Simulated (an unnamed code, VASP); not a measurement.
# CoSi2 in two plane-wave programs, part 2 of 2

Aim: how closely do two programs agree when they are given the same cell, functional and k mesh? The structure shown is the start of the unnamed-code relaxation below; VASP solves that cell, so the two are compared at the walk's first step.

VASP 6.6.1 and the unnamed code.

So far. Step 4 (Comparison): The forces differ by 0.6 meV/Å r.m.s., which is 1.1 % of the r.m.s. force of 0.059 eV/Å (both taken over all components).

## (5) the unnamed code: relaxation, PBEsol

Level of this step: the unnamed code beside VASP: Kohn-Sham DFT, plane waves, PBEsol (unnamed code).

The two programs are compared at the cell with which this relaxation starts, whose forces are those of its first step. The cell compared in this pair holds 35.90 Å³, against 35.53 Å³ for the pair before.

The structure compared here is the start of the unnamed-code relaxation; VASP solves that cell, so the two are compared at the walk's first step.

input.yaml reads:

```yaml
crystal:
  lattice:
    - [0.084571889, 2.6611586622, 2.6611586622]
    - [2.6611586622, 0.084571889, 2.6611586622]
    - [2.6611586622, 2.6611586622, 0.084571889]
  atoms:
    - { symbol: Si, position: [0.2463463945, 0.2463463945, 0.2463463945] }
    - { symbol: Si, position: [0.7536536055, 0.7536536055, 0.7536536055] }
    - { symbol: Co, position: [0.0, 0.0, 0.0] }
  conventional_axes: [[-1, 1, 0], [0, -1, 1], [1, 1, 1]]
kpoints:
  mp_grid: { grid: [16, 16, 16] }
hamiltonian:
  xc: pbesol
  pseudopotentials: { kind: paw, paw: { folder: soft_1 }, xc_functional: pbe }
scf:
  occupations: { method: methfessel_paxton, width: 0.2 }
output:
  forces: true
  stress: true
  eigenvalues: true
relax:
  adjacent_minimum: "off"
  f_tol: 0.001
  max_steps: 60
  cell: { stress_tol: 0.01, fix: [a, b, gamma] }
```

The run is started by

```
> dft run input.yaml --threads 4 --pin off --max-ram 10240MiB --backend cpu --events-out ev --progress --plain --runs-dir out
```

Numbers of over 12 decimals in the logs are rounded to 6 here.

Log:

```text
[...]
Crystal: 3 atoms, lattice volume = 35.895 Å³
Basis set: ecut = 420 eV, 683 PW (Γ), exchange–correlation on 54×54×54 points (8 copies of the dense FFT grid, shifted against one another)
Bands: 17, of which v1, the nominal top of the filled ones, is band 13 counted from 1 (12 counted from 0)
Symmetry: 12 space group operations
[...]
k-points: 417 of 4096
[...]
--- Relaxed structure (4 steps of the walk, 4 accepted, 1 SCFs on fresh bases) ---
[...]
cell:  # Å, volume = 36.2743 Å³
    - [0.103603, 2.680190, 2.680190]
    - [2.680190, 0.103603, 2.680190]
    - [2.680190, 2.680190, 0.103603]
  atoms:
    - { symbol: Si, position: [0.244312, 0.244312, 0.244312] }
    - { symbol: Si, position: [0.755688, 0.755688, 0.755688] }
    - { symbol: Co, position: [0, 0, 1.1221068986952597e-19] }
[key lines of the parts left out:]
SCF converged after 7 iterations
Free energy (F): -6337.647461 eV
Fermi energy:    13.729483 eV
P = ⅓ Tr σ = 7.0597 GPa (70.597 kbar)
```

Elapsed: 61 s, on 4 threads of Intel Xeon at 2.50GHz (Skylake/Cascade Lake), shared host; peak memory 0.57 GiB.

## (6) VASP: single point, PBEsol, start cell, pair 2

The same cell, functional, mesh and smearing now go to VASP, with its own data sets.

INCAR reads:

```
SYSTEM = CoSi2
PREC = Accurate
ENCUT = 520
EDIFF = 1E-06
NELM = 120
ISMEAR = 1
SIGMA = 0.2
LREAL = .FALSE.
ALGO = Normal
GGA = PS
NBANDS = 14
LASPH = .TRUE.
LORBIT = 11
LWAVE = .FALSE.
LCHARG = .FALSE.
ISIF = 2
GGA_COMPAT = .FALSE.
KPAR = 2
```

POSCAR reads:

```
CoSi2
1.0
    0.0845720000      2.6611590000      2.6611590000
    2.6611590000      0.0845720000      2.6611590000
    2.6611590000      2.6611590000      0.0845720000
Si Co
2 1
Direct
    0.2463464210      0.2463464210      0.2463464210
    0.7536535790      0.7536535790      0.7536535790
    0.0000000000      0.0000000000      0.0000000000
```

KPOINTS reads:

```
Automatic mesh
0
Gamma
16 16 16
0 0 0
```

Potentials, in the order of the species: Si and Co (PBE family, release 64).

The run is started by

```
> mpirun -np 2 vasp_std
```

Log:

```text
[banner, memory and clock lines left out]
running    2 mpi-ranks, on    1 nodes
[...]
[... a notice as in an earlier step ...]

 LDA part: xc-table for (Slater+PW92), standard interpolation
 POSCAR, INCAR and KPOINTS ok, starting setup
[...]
entering main loop
       N       E                     dE             d eps       ncg     rms          rms(c)
DAV:   1     0.660071286689E+02    0.66007E+02   -0.70226E+03 11740   0.118E+03
DAV:   2    -0.186749629937E+02   -0.84682E+02   -0.76973E+02 12126   0.230E+02
DAV:   3    -0.224527739730E+02   -0.37778E+01   -0.36713E+01 15332   0.551E+01
DAV:   4    -0.225253559428E+02   -0.72582E-01   -0.72444E-01 13888   0.723E+00
[...]
DAV:  11    -0.209014323870E+02    0.15778E-03   -0.62496E-04 16382   0.490E-01    0.394E-02
DAV:  12    -0.209014391973E+02   -0.68103E-05   -0.33508E-05 13836   0.491E-02    0.172E-02
DAV:  13    -0.209014386940E+02    0.50336E-06   -0.20498E-06 13394   0.206E-02
   1 F= -.20901439E+02 E0= -.20901572E+02  d E =0.399281E-03
```

Hardware: 2 MPI ranks of AMD EPYC 7R43 (Zen 3), shared host.

OUTCAR, selected parts (step 6):

```text
  Total        2.1317257      2.1317257      2.1317257     -0.7947650     -0.7947650     -0.7947650
  in kB       95.1491139     95.1491139     95.1491139    -35.4741616    -35.4741616    -35.4741616
  external PRESSURE =      95.1491139 kB  Pullay stress =       0.0000000 kB

 POSITION                                       TOTAL-FORCE (eV/Angst)
 -----------------------------------------------------------------------------------
      1.33197      1.33197      1.33197        -0.070674     -0.070674     -0.070674
      4.07492      4.07492      4.07492         0.070674      0.070674      0.070674
      0.00000      0.00000      0.00000        -0.000000      0.000000     -0.000000
 -----------------------------------------------------------------------------------
    total drift:                                0.000000     -0.000000      0.000000

  FREE ENERGIE OF THE ION-ELECTRON SYSTEM (eV)
  ---------------------------------------------------
  free  energy   TOTEN  =       -20.9014386940 eV

  energy  without entropy=      -20.9018379753  energy(sigma->0) =      -20.90157179

[... 1 part as in an earlier step ...]

[... 2 further parts left out ...]
[key lines of the parts left out:]
E-fermi :  10.9340
```

The run ends at a pressure of 9.51 GPa, with forces up to 0.12 eV/Å.

## (7) Comparison

What differs besides the data sets and the points named for the pairs above, as far as they apply: the data sets hold 25 valence electrons in the unnamed code (on its PAW soft_1 files) and 17 in VASP. Total energies have different zeros and are not compared.

Forces (eV/Å; atoms numbered as in POSCAR):

```csv
atom,"unnamed code x, y, z","VASP x, y, z"
Si1,"-0.070, -0.070, -0.070","-0.071, -0.071, -0.071"
Si2,"0.070, 0.070, 0.070","0.071, 0.071, 0.071"
Co3,"0.000, 0.000, 0.000","0.000, 0.000, 0.000"
```

The forces differ by 0.7 meV/Å r.m.s., which is 1.1 % of the r.m.s. force of 0.058 eV/Å (both taken over all components).

## (8) the unnamed code: relaxation, PBEsol

The two programs are compared at the cell with which this relaxation starts, whose forces are those of its first step. The cell compared in this pair holds 36.31 Å³, against 35.90 Å³ for the pair before.

The structure compared here is the start of the unnamed-code relaxation; VASP solves that cell, so the two are compared at the walk's first step.

input.yaml, the sections that differ from step 5:

```yaml
crystal:
  lattice:
    - [0.050532634, 2.6536821574, 2.6536821574]
    - [2.6536821574, 0.050532634, 2.6536821574]
    - [2.6536821574, 2.6536821574, 0.050532634]
  atoms:
    - { symbol: Si, position: [0.2481811474, 0.2481811474, 0.2481811474] }
    - { symbol: Si, position: [0.7518188526, 0.7518188526, 0.7518188526] }
    - { symbol: Co, position: [0.0, 0.0, 0.0] }
  conventional_axes: [[-1, 1, 0], [0, -1, 1], [1, 1, 1]]
# kpoints, hamiltonian, scf, output, relax: as in step 5
```

The run is started by

```
> dft run input.yaml --threads 4 --pin off --max-ram 10240MiB --backend cpu --events-out ev --progress --plain --runs-dir out
```

Log:

```text
[...]
Crystal: 3 atoms, lattice volume = 36.307 Å³
Basis set: ecut = 420 eV, 713 PW (Γ), exchange–correlation on 54×54×54 points (8 copies of the dense FFT grid, shifted against one another)
Bands: 17, of which v1, the nominal top of the filled ones, is band 13 counted from 1 (12 counted from 0)
Symmetry: 12 space group operations
[...]
k-points: 417 of 4096
[...]
--- Relaxed structure (4 steps of the walk, 4 accepted, 1 SCFs on fresh bases) ---
[...]
cell:  # Å, volume = 36.6392 Å³
    - [0.066863, 2.670013, 2.670013]
    - [2.670013, 0.066863, 2.670013]
    - [2.670013, 2.670013, 0.066863]
  atoms:
    - { symbol: Si, position: [0.246346, 0.246346, 0.246346] }
    - { symbol: Si, position: [0.753654, 0.753654, 0.753654] }
    - { symbol: Co, position: [0, 0, 1.1404546590667107e-19] }
[key lines of the parts left out:]
SCF converged after 6 iterations
Free energy (F): -6337.688892 eV
Fermi energy:    13.541881 eV
P = ⅓ Tr σ = 4.7455 GPa (47.455 kbar)
```

It took 63 s on 4 threads of Intel Xeon at 2.50GHz (Skylake/Cascade Lake), shared host; peak memory 0.58 GiB.

## (9) VASP: single point, PBEsol, start cell, pair 3

The same cell, functional, mesh and smearing now go to VASP, with its own data sets.

INCAR is that of step 6.

POSCAR reads:

```
CoSi2
1.0
    0.0505330000      2.6536820000      2.6536820000
    2.6536820000      0.0505330000      2.6536820000
    2.6536820000      2.6536820000      0.0505330000
Si Co
2 1
Direct
    0.2481811427      0.2481811427      0.2481811427
    0.7518188573      0.7518188573      0.7518188573
    0.0000000000      0.0000000000      0.0000000000
```

KPOINTS is that of step 6.

The run is started by

```
> mpirun -np 2 vasp_std
```

Log:

```text
[... set-up lines as in an earlier step ...]
 entering main loop
       N       E                     dE             d eps       ncg     rms          rms(c)
DAV:   1     0.653495984663E+02    0.65350E+02   -0.69810E+03 11748   0.117E+03
DAV:   2    -0.187254258942E+02   -0.84075E+02   -0.76282E+02 12186   0.229E+02
DAV:   3    -0.224941775261E+02   -0.37688E+01   -0.36482E+01 15440   0.549E+01
DAV:   4    -0.225673512158E+02   -0.73174E-01   -0.73096E-01 13764   0.723E+00
[...]
DAV:  11    -0.209438491444E+02    0.14515E-03   -0.58363E-04 16822   0.464E-01    0.394E-02
DAV:  12    -0.209438569053E+02   -0.77609E-05   -0.31692E-05 13670   0.464E-02    0.188E-02
DAV:  13    -0.209438560842E+02    0.82108E-06   -0.23569E-06 14098   0.229E-02
   1 F= -.20943856E+02 E0= -.20944135E+02  d E =0.837980E-03
```

Parts of OUTCAR (step 9):

```text
  Total        1.5459025      1.5459025      1.5459025     -0.5241881     -0.5241881     -0.5241881
  in kB       68.2182006     68.2182006     68.2182006    -23.1315836    -23.1315836    -23.1315836
  external PRESSURE =      68.2182006 kB  Pullay stress =       0.0000000 kB

 POSITION                                       TOTAL-FORCE (eV/Angst)
 -----------------------------------------------------------------------------------
      1.32973      1.32973      1.32973        -0.069062     -0.069062     -0.069062
      4.02817      4.02817      4.02817         0.069062      0.069062      0.069062
      0.00000      0.00000      0.00000         0.000000      0.000000      0.000000
 -----------------------------------------------------------------------------------
    total drift:                               -0.000000     -0.000000     -0.000000

  FREE ENERGIE OF THE ION-ELECTRON SYSTEM (eV)
  ---------------------------------------------------
  free  energy   TOTEN  =       -20.9438560842 eV

  energy  without entropy=      -20.9446940637  energy(sigma->0) =      -20.94413541

[... 1 part as in an earlier step ...]

[... 2 further parts left out ...]
[key lines of the parts left out:]
E-fermi :  10.7575
```

The run ends at a pressure of 6.82 GPa, with forces up to 0.12 eV/Å.

## (10) Comparison

What differs besides the data sets and the points named for the pairs above, as far as they apply: the data sets hold 25 valence electrons in the unnamed code (on its PAW soft_1 files) and 17 in VASP. Total energies have different zeros and are not compared.

Forces (eV/Å; atoms numbered as in POSCAR):

```csv
atom,"unnamed code x, y, z","VASP x, y, z"
Si1,"-0.068, -0.068, -0.068","-0.069, -0.069, -0.069"
Si2,"0.068, 0.068, 0.068","0.069, 0.069, 0.069"
Co3,"0.000, 0.000, 0.000","0.000, 0.000, 0.000"
```

The forces differ by 0.5 meV/Å r.m.s., which is 0.9 % of the r.m.s. force of 0.056 eV/Å (both taken over all components).

## (11) Results

* r.m.s. force difference (single point, PBEsol, start cell, pair 1): 0.62 meV/Å
* r.m.s. force difference (single point, PBEsol, start cell, pair 2): 0.66 meV/Å
* r.m.s. force difference (single point, PBEsol, start cell, pair 3): 0.48 meV/Å

The r.m.s. force difference is 0.66 meV/Å (single point, PBEsol, start cell, pair 2), within the 12 meV/Å picked in this series as the mark of a large difference. The data sets hold unlike numbers of valence electrons (25 in the unnamed code and 17 in VASP), so part of the differences may come from the potentials. 13 further pairs of this series are not shown here. How closely two codes agree says nothing of how well the functional describes the real material.

[Lines on the potential files, build, host, timing and source positions are cut from VASP's logs without a mark.]

[Logs are printed without paths, hosts, clocks, repeated set-up lines and the standing remarks that a program may print on its own settings, such as how far it seeks lower states.]

[Hosts, paths, dates, database ids (printed as entryN), source tags and the programs' standing remarks are cut or masked in the printed files.]

[VASP runs that did not converge can be left out without a line of their own.]
